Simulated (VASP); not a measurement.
Write the native input for VASP 6.6.1 that does the following.

| Property | Result |
| --- | --- |
| Task | single point |
| Functional | PBE |
| Potentials or basis | VASP PAW PBE potentials, release 64 (Tl_d_GW, Y_sv_GW) |
| Cutoff | 550 eV |
| k mesh | 7 × 7 × 7 |
| Occupations | gaussian, width 0.1 eV |
| Spin | no spin polarisation |
| Further INCAR settings | ALGO = Fast; EDIFF = 1e-06 |

The structure of YTl lies in POSCAR:

```
YTl
3.751
    1.000000000000      0.000000000000      0.000000000000
    0.000000000000      1.000000000000      0.000000000000
    0.000000000000      0.000000000000      1.000000000000
Tl Y
1 1
Direct
    0.0000000000      0.0000000000      0.0000000000
    0.5000000000      0.5000000000      0.5000000000
```

These files were run (other wordings do the same):

INCAR

```
  PREC = Accurate
  ENCUT = 550
  EDIFF = 1E-6
  ISMEAR = 0
  SIGMA = 0.1
  LREAL = F
  LASPH = T
  NELM = 60
  ALGO = Fast
  ISIF = 2
  LWAVE = F
  LCHARG = T
  GGA = PE
  LELF = T
  LVHAR = T
```

KPOINTS

```
Automatic mesh
0
Gamma
  7 7 7
```

Potentials or basis: VASP PAW PBE potentials, release 64 (Tl_d_GW, Y_sv_GW).

The run is started by

```console
$ cat potpaw_PBE.64/Tl_d_GW/POTCAR potpaw_PBE.64/Y_sv_GW/POTCAR > POTCAR
$ mpirun -np 1 vasp_std > vasp.out
```

Results of the run:

The pressure is 2.1 GPa. The band gap on the k mesh is none (metal or under the smearing width).

It took 110 s on 1 thread of AMD EPYC 7R43 64-Core Processor (Zen 3) (shared host), peak memory 0.16 GiB.
